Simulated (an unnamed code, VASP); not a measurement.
# ZnC2O4: VASP beside the unnamed code

Aim: how closely do two programs agree when they are given the same cell, functional and k mesh? The cell is taken from a series of runs on this material, whose earlier steps may have relaxed, scaled, displaced or heated it; both programs get it as it stands.

Program: the unnamed code. Level of theory: plane waves, with VASP 6.6.1 beside it; single point at PBEsol. Results are calculated unless marked as measured.

### Step 1. The structure

It takes space group P2_1/c (No. 14, monoclinic). Conventional cell: a = 5.384 Å, b = 5.312 Å, c = 6.324 Å, α = 90.00°, β = 119.59°, γ = 90.00°. Zn has 6 O at 2.00 to 2.41 Å nearest. O has 2 C at 1.27 to 2.42 Å and 2 Zn at 2.16 to 2.41 Å nearest. Nearest to O lie 1 C at 1.27 Å and 1 Zn at 2.00 Å. Nearest to C lie 2 O at 1.27 Å and 1 C at 1.55 Å. Farther neighbours and most contacts between anions are not listed.

### Step 2. The unnamed code: single point, PBEsol

The unnamed code runs on its default PAW (the set named soft_2) files.

With cell and atoms fixed, the geometry can't cause a difference; cores, projectors, grids and the points listed under the comparison can.

input.yaml reads:

```yaml
crystal:
  lattice:
    - [5.384379, 0.0, 0.0]
    - [0.0, 5.311731, 0.0]
    - [-3.122305, 0.0, 5.49895]
  atoms:
    - { symbol: Zn, position: [0.0, 0.5, 0.5] }
    - { symbol: Zn, position: [0.0, 0.0, 0.0] }
    - { symbol: O, position: [0.798784, 0.195416, 0.175825] }
    - { symbol: O, position: [0.361044, 0.199144, 0.13925] }
    - { symbol: O, position: [0.798784, 0.304584, 0.675825] }
    - { symbol: O, position: [0.201216, 0.695416, 0.324175] }
    - { symbol: O, position: [0.638956, 0.699144, 0.36075] }
    - { symbol: O, position: [0.201216, 0.804584, 0.824175] }
    - { symbol: O, position: [0.638956, 0.800856, 0.86075] }
    - { symbol: O, position: [0.361044, 0.300856, 0.63925] }
    - { symbol: C, position: [0.454362, 0.887621, 0.909982] }
    - { symbol: C, position: [0.545638, 0.387621, 0.590018] }
    - { symbol: C, position: [0.454362, 0.612379, 0.409982] }
    - { symbol: C, position: [0.545638, 0.112379, 0.090018] }
kpoints:
  mp_grid: { grid: [4, 3, 3] }
scf:
  occupations: { method: fermi_dirac, width: 0.02 }
hamiltonian:
  xc: pbesol
output:
  forces: true
  stress: true
  efg: { quadrupole_moments_barn: { Zn: 0.122, O: -0.02558 } }
```

Started as:

```console
$ dft run input.yaml --threads 4 --pin off --max-ram 8192MiB --backend cpu --events-out ev --progress --plain --runs-dir out
```

Numbers of over 12 decimals in the logs are rounded to 6 here.

Output:

```text
Engine: dft, x86_64-unknown-linux-gnu
Pseudopotentials: kind: paw
Pseudopotential: Zn, paw, valence charge 12, recommended cutoff 420 eV (normal), Zn.paw
Pseudopotential: O, paw, valence charge 6, recommended cutoff 420 eV (normal), O.paw
Pseudopotential: C, paw, valence charge 4, recommended cutoff 420 eV (normal), C.paw
Functional definition: PBEsol
  exchange = pbesol_x
  correlation = pbesol_c
Crystal: 14 atoms, lattice volume = 157.272 Å³
Basis set: ecut = 420 eV, 3069 PW (Γ), exchange–correlation on 72×72×90 points (8 copies of the dense FFT grid, shifted against one another)
Bands: 58, of which v1, the nominal top of the filled ones, is band 44 counted from 1 (43 counted from 0)
Symmetry: 4 space group operations
Space group: P21/c (ITA 14), of the structure as read, at distance tolerance 5.4e-5 Å
k-points: 14 of 36
Non-local potential: Zn, projectors of the file, l = 0: 2, l = 1: 2, l = 2: 3, l = 3: 1
Non-local potential: O, projectors of the file, l = 0: 2, l = 1: 2, l = 2: 1
Non-local potential: C, projectors of the file, l = 0: 2, l = 1: 2, l = 2: 1
PAW form: soft (Blöchl's): semilocal exchange-correlation on the pseudo side does not see the compensation charge
PAW frozen core: Zn, regenerated for the run's functional, and the local potential with it (the file was generated under x = pbe(κ = 0.804, μ = 0.219515), c = pbe(β = 0.066725))
PAW frozen core: O, regenerated for the run's functional, and the local potential with it (the file was generated under x = pbe(κ = 0.804, μ = 0.219515), c = pbe(β = 0.066725))
PAW frozen core: C, regenerated for the run's functional, and the local potential with it (the file was generated under x = pbe(κ = 0.804, μ = 0.219515), c = pbe(β = 0.066725))
PAW one-centre angular grid: Zn, 590 points (default); XC on 64 Gauss nodes
PAW one-centre angular grid: O, 110 points (default); XC on 64 Gauss nodes
PAW one-centre angular grid: C, 110 points (default); XC on 64 Gauss nodes
Initial density: superposition of atomic densities (neutral atoms: chi_scale 0, normalization atom), corrected by the library's trained network
Initial wavefunctions: pseudopotential atomic-orbital guess
Functional: x = pbesol(κ = 0.804, μ = 0.123457), c = pbesol(β = 0.046)
SCF iter   1: F=—  HF=-12032.822306 eV  |F-HF|=—  |Δ(HF+E_count)|=         —  Δρ=1.17e-2  dr2=1.60e-1  ethr=1.77e-3  ⟨swp⟩=6.1  Hψ=3421  notcnv=0  defer=18
preconditioner: auto → Resta (q_TF=auto, 2.477 Å⁻¹)  ε∞=4.3  [insulator: Δε(μ)=3.208 eV  Ē_g=15.289 eV  σ=0.020 eV  W_gap=1.00  n_scr=38 (ndim 8)  ℏωp=27.8 eV  f_vac=0.140  D(μ)=0.00/eV (n_scr^D=0)  ε∞_Penn≈4.3]
SCF iter   2: F=—  HF=-12032.781265 eV  |F-HF|=—  |Δ(HF+E_count)|=   4.10e-2  Δρ=3.00e-3  dr2=1.10e-2  ethr=1.82e-4  ⟨swp⟩=2.0  Hψ=1532  notcnv=0  defer=105
SCF iter   3: F=—  HF=-12032.780456 eV  |F-HF|=—  |Δ(HF+E_count)|=   8.09e-4  Δρ=1.22e-3  dr2=2.17e-3  ethr=1.25e-5  ⟨swp⟩=2.0  Hψ=1413  notcnv=0  defer=35
automatic band count: iteration 3 solves 53 bands in place of 58: the levels show a gap, and the empty bands left out lie too high to hold charge; the band table lists the bands solved (type scf.n_extra_bands for more)
SCF iter   4: F=—  HF=-12032.780716 eV  |F-HF|=—  |Δ(HF+E_count)|=   2.61e-4  Δρ=5.84e-4  dr2=3.39e-4  ethr=2.46e-6  ⟨swp⟩=2.0  Hψ=1181  notcnv=0  defer=35
SCF iter   5: F=—  HF=-12032.780758 eV  |F-HF|=—  |Δ(HF+E_count)|=   4.15e-5  Δρ=1.92e-4  dr2=4.92e-5  ethr=3.86e-7  ⟨swp⟩=2.0  Hψ=1197  notcnv=0  defer=35
SCF iter   6: F=—  HF=-12032.780689 eV  |F-HF|=—  |Δ(HF+E_count)|=   6.87e-5  Δρ=4.99e-5  dr2=4.55e-6  ethr=5.59e-8  ⟨swp⟩=2.0  Hψ=1149  notcnv=0  defer=35
SCF iter   7: F=—  HF=-12032.780697 eV  |F-HF|=—  |Δ(HF+E_count)|=   7.77e-6  Δρ=3.98e-5  dr2=1.53e-6  ethr=5.17e-9  ⟨swp⟩=2.0  Hψ=1191  notcnv=0  defer=35
SCF iter   8: F=—  HF=-12032.780697 eV  |F-HF|=—  |Δ(HF+E_count)|=   1.99e-7  Δρ=6.95e-6  dr2=1.20e-7  ethr=1.74e-9  ⟨swp⟩=2.0  Hψ=1181  notcnv=0  defer=35
SCF iter   9: F=-12032.780697 eV  HF=-12032.780697 eV  |F-HF|=1.65e-8  |Δ(HF+E_count)|=   1.72e-7  Δρ=2.51e-6  dr2=1.27e-8  ethr=1.14e-10  ⟨swp⟩=4.0  Hψ=2526  notcnv=0
SCF 1 converged in 9 iterations: F = -12032.780697 eV  dr2 = 1.27e-8
  greatest PAW one-centre occupation: 0.994 electrons in one spin orbital (limit 2), on the Zn atom at site 1 (counted from 0), in its partial waves of l = 2
SCF converged after 9 iterations
Free energy (F): -12032.780697 eV
Harris-Foulkes:  -12032.780697 eV  (|F-HF|=1.65e-8)
Internal energy: -12032.780697 eV  (E = F + TS)
E sigma→0 (E₀):  -12032.780697 eV
Fermi energy:    5.155538 eV
--- Per-component energies (eV) ---
  E_band       = -333.472475
  E_kinetic    = 2009.576239
  E_local      = -7959.759190  (includes V_loc(G=0)·N_el)
  E_nonlocal   = 1742.684411
  E_hartree    = 3037.314921
  E_xc         = -1030.162988
  E_vxc        = -1070.548539  (∫ρ·V_xc dr)
  E_paw        = -5197.115571  (= ΣΔE_a)
  E_vpaw       = -1130.076106  (= ΣTr[D̂ρ^β])
  E_aug_tail   = 0.018899  (compensation charges beyond the density's cutoff)
  E_ewald      = -4637.298834
  E_core_change = 1.961415  (= ΣΔE_core)
  E_smearing   = -0.000000  (= −TS)
  E_closure    = -0.000000  (closes the sum)
  Σ components = -12032.780697   (vs F -12032.780697, Δ=0.00e0)
--- Forces (eV/Å), atoms counted from 1 ---
  atom   1  Zn    -0.00000000     0.00000000     0.00000000
  atom   2  Zn    -0.00000000    -0.00000000     0.00000000
  atom   3  O     -0.31956553    -0.21137201    -0.19456779
  atom   4  O      0.24809248    -0.29799728    -0.15756284
  atom   5  O     -0.31956553     0.21137201    -0.19456779
  atom   6  O      0.31956553    -0.21137201     0.19456779
  atom   7  O     -0.24809248    -0.29799728     0.15756284
  atom   8  O      0.31956553     0.21137201     0.19456779
  atom   9  O     -0.24809248     0.29799728     0.15756284
  atom  10  O      0.24809248     0.29799728    -0.15756284
  atom  11  C      0.03666598    -0.21230346    -0.19111279
  atom  12  C     -0.03666598    -0.21230346     0.19111279
  atom  13  C      0.03666598     0.21230346    -0.19111279
  atom  14  C     -0.03666598     0.21230346     0.19111279
  max |Σ_I F_I| component: 5.55e-17 eV/Å
--- Stress (GPa, compression-positive) ---
       -8.231948       0.000000      -0.461016
        0.000000      -3.631197       0.000000
       -0.461015       0.000000      -3.373434
  P = ⅓ Tr σ = -5.0789 GPa (-50.789 kbar)
--- PAW observables at the nuclei: V_zz in 10²¹ V/m², potentials from the cell's mean, atoms counted from 1 ---
  atom   1  Zn V_zz =    -8.523371   η = 0.9589   by run symmetry: allowed   C_q = -25.1435 MHz
            electrostatic potential = -3939.960753 V   contact ρ = none
  atom   2  Zn V_zz =    -8.523371   η = 0.9589   by run symmetry: allowed   C_q = -25.1435 MHz
            electrostatic potential = -3939.960753 V   contact ρ = none
  atom   3  O  V_zz =    +8.836998   η = 0.8414   by run symmetry: allowed   C_q = -5.4659 MHz
            electrostatic potential = -618.292067 V   contact ρ = none
  atom   4  O  V_zz =    +9.157480   η = 0.9520   by run symmetry: allowed   C_q = -5.6641 MHz
            electrostatic potential = -618.368520 V   contact ρ = none
  atom   5  O  V_zz =    +8.836998   η = 0.8414   by run symmetry: allowed   C_q = -5.4659 MHz
            electrostatic potential = -618.292067 V   contact ρ = none
  atom   6  O  V_zz =    +8.836998   η = 0.8414   by run symmetry: allowed   C_q = -5.4659 MHz
            electrostatic potential = -618.292067 V   contact ρ = none
  atom   7  O  V_zz =    +9.157480   η = 0.9520   by run symmetry: allowed   C_q = -5.6641 MHz
            electrostatic potential = -618.368520 V   contact ρ = none
  atom   8  O  V_zz =    +8.836998   η = 0.8414   by run symmetry: allowed   C_q = -5.4659 MHz
            electrostatic potential = -618.292067 V   contact ρ = none
  atom   9  O  V_zz =    +9.157480   η = 0.9520   by run symmetry: allowed   C_q = -5.6641 MHz
            electrostatic potential = -618.368520 V   contact ρ = none
  atom  10  O  V_zz =    +9.157480   η = 0.9520   by run symmetry: allowed   C_q = -5.6641 MHz
            electrostatic potential = -618.368520 V   contact ρ = none
  atom  11  C  V_zz =    +3.354699   η = 0.4140   by run symmetry: allowed
            electrostatic potential = -408.630453 V   contact ρ = none
  atom  12  C  V_zz =    +3.354699   η = 0.4140   by run symmetry: allowed
            electrostatic potential = -408.630453 V   contact ρ = none
  atom  13  C  V_zz =    +3.354699   η = 0.4140   by run symmetry: allowed
            electrostatic potential = -408.630453 V   contact ρ = none
  atom  14  C  V_zz =    +3.354699   η = 0.4140   by run symmetry: allowed
            electrostatic potential = -408.630453 V   contact ρ = none
```

It took 3 s on 4 threads of Intel Xeon Platinum 8375C at 2.90GHz (Ice Lake), shared host; peak memory 0.67 GiB.

The column dr2 measures how far the density is from self-consistency, as an energy; F and HF (Harris–Foulkes) agree once it is small.

The run ends at a pressure of -5.08 GPa, with forces up to 0.43 eV/Å.

(Continued in part 2 of 2.)

[Lines on the potential files, build, host, timing and source positions are cut from VASP's logs without a mark.]

[Logs are printed without paths, hosts, clocks, repeated set-up lines and the standing remarks that a program may print on its own settings, such as how far it seeks lower states.]

[Hosts, paths, dates, database ids (printed as entryN), source tags and the programs' standing remarks are cut or masked in the printed files.]
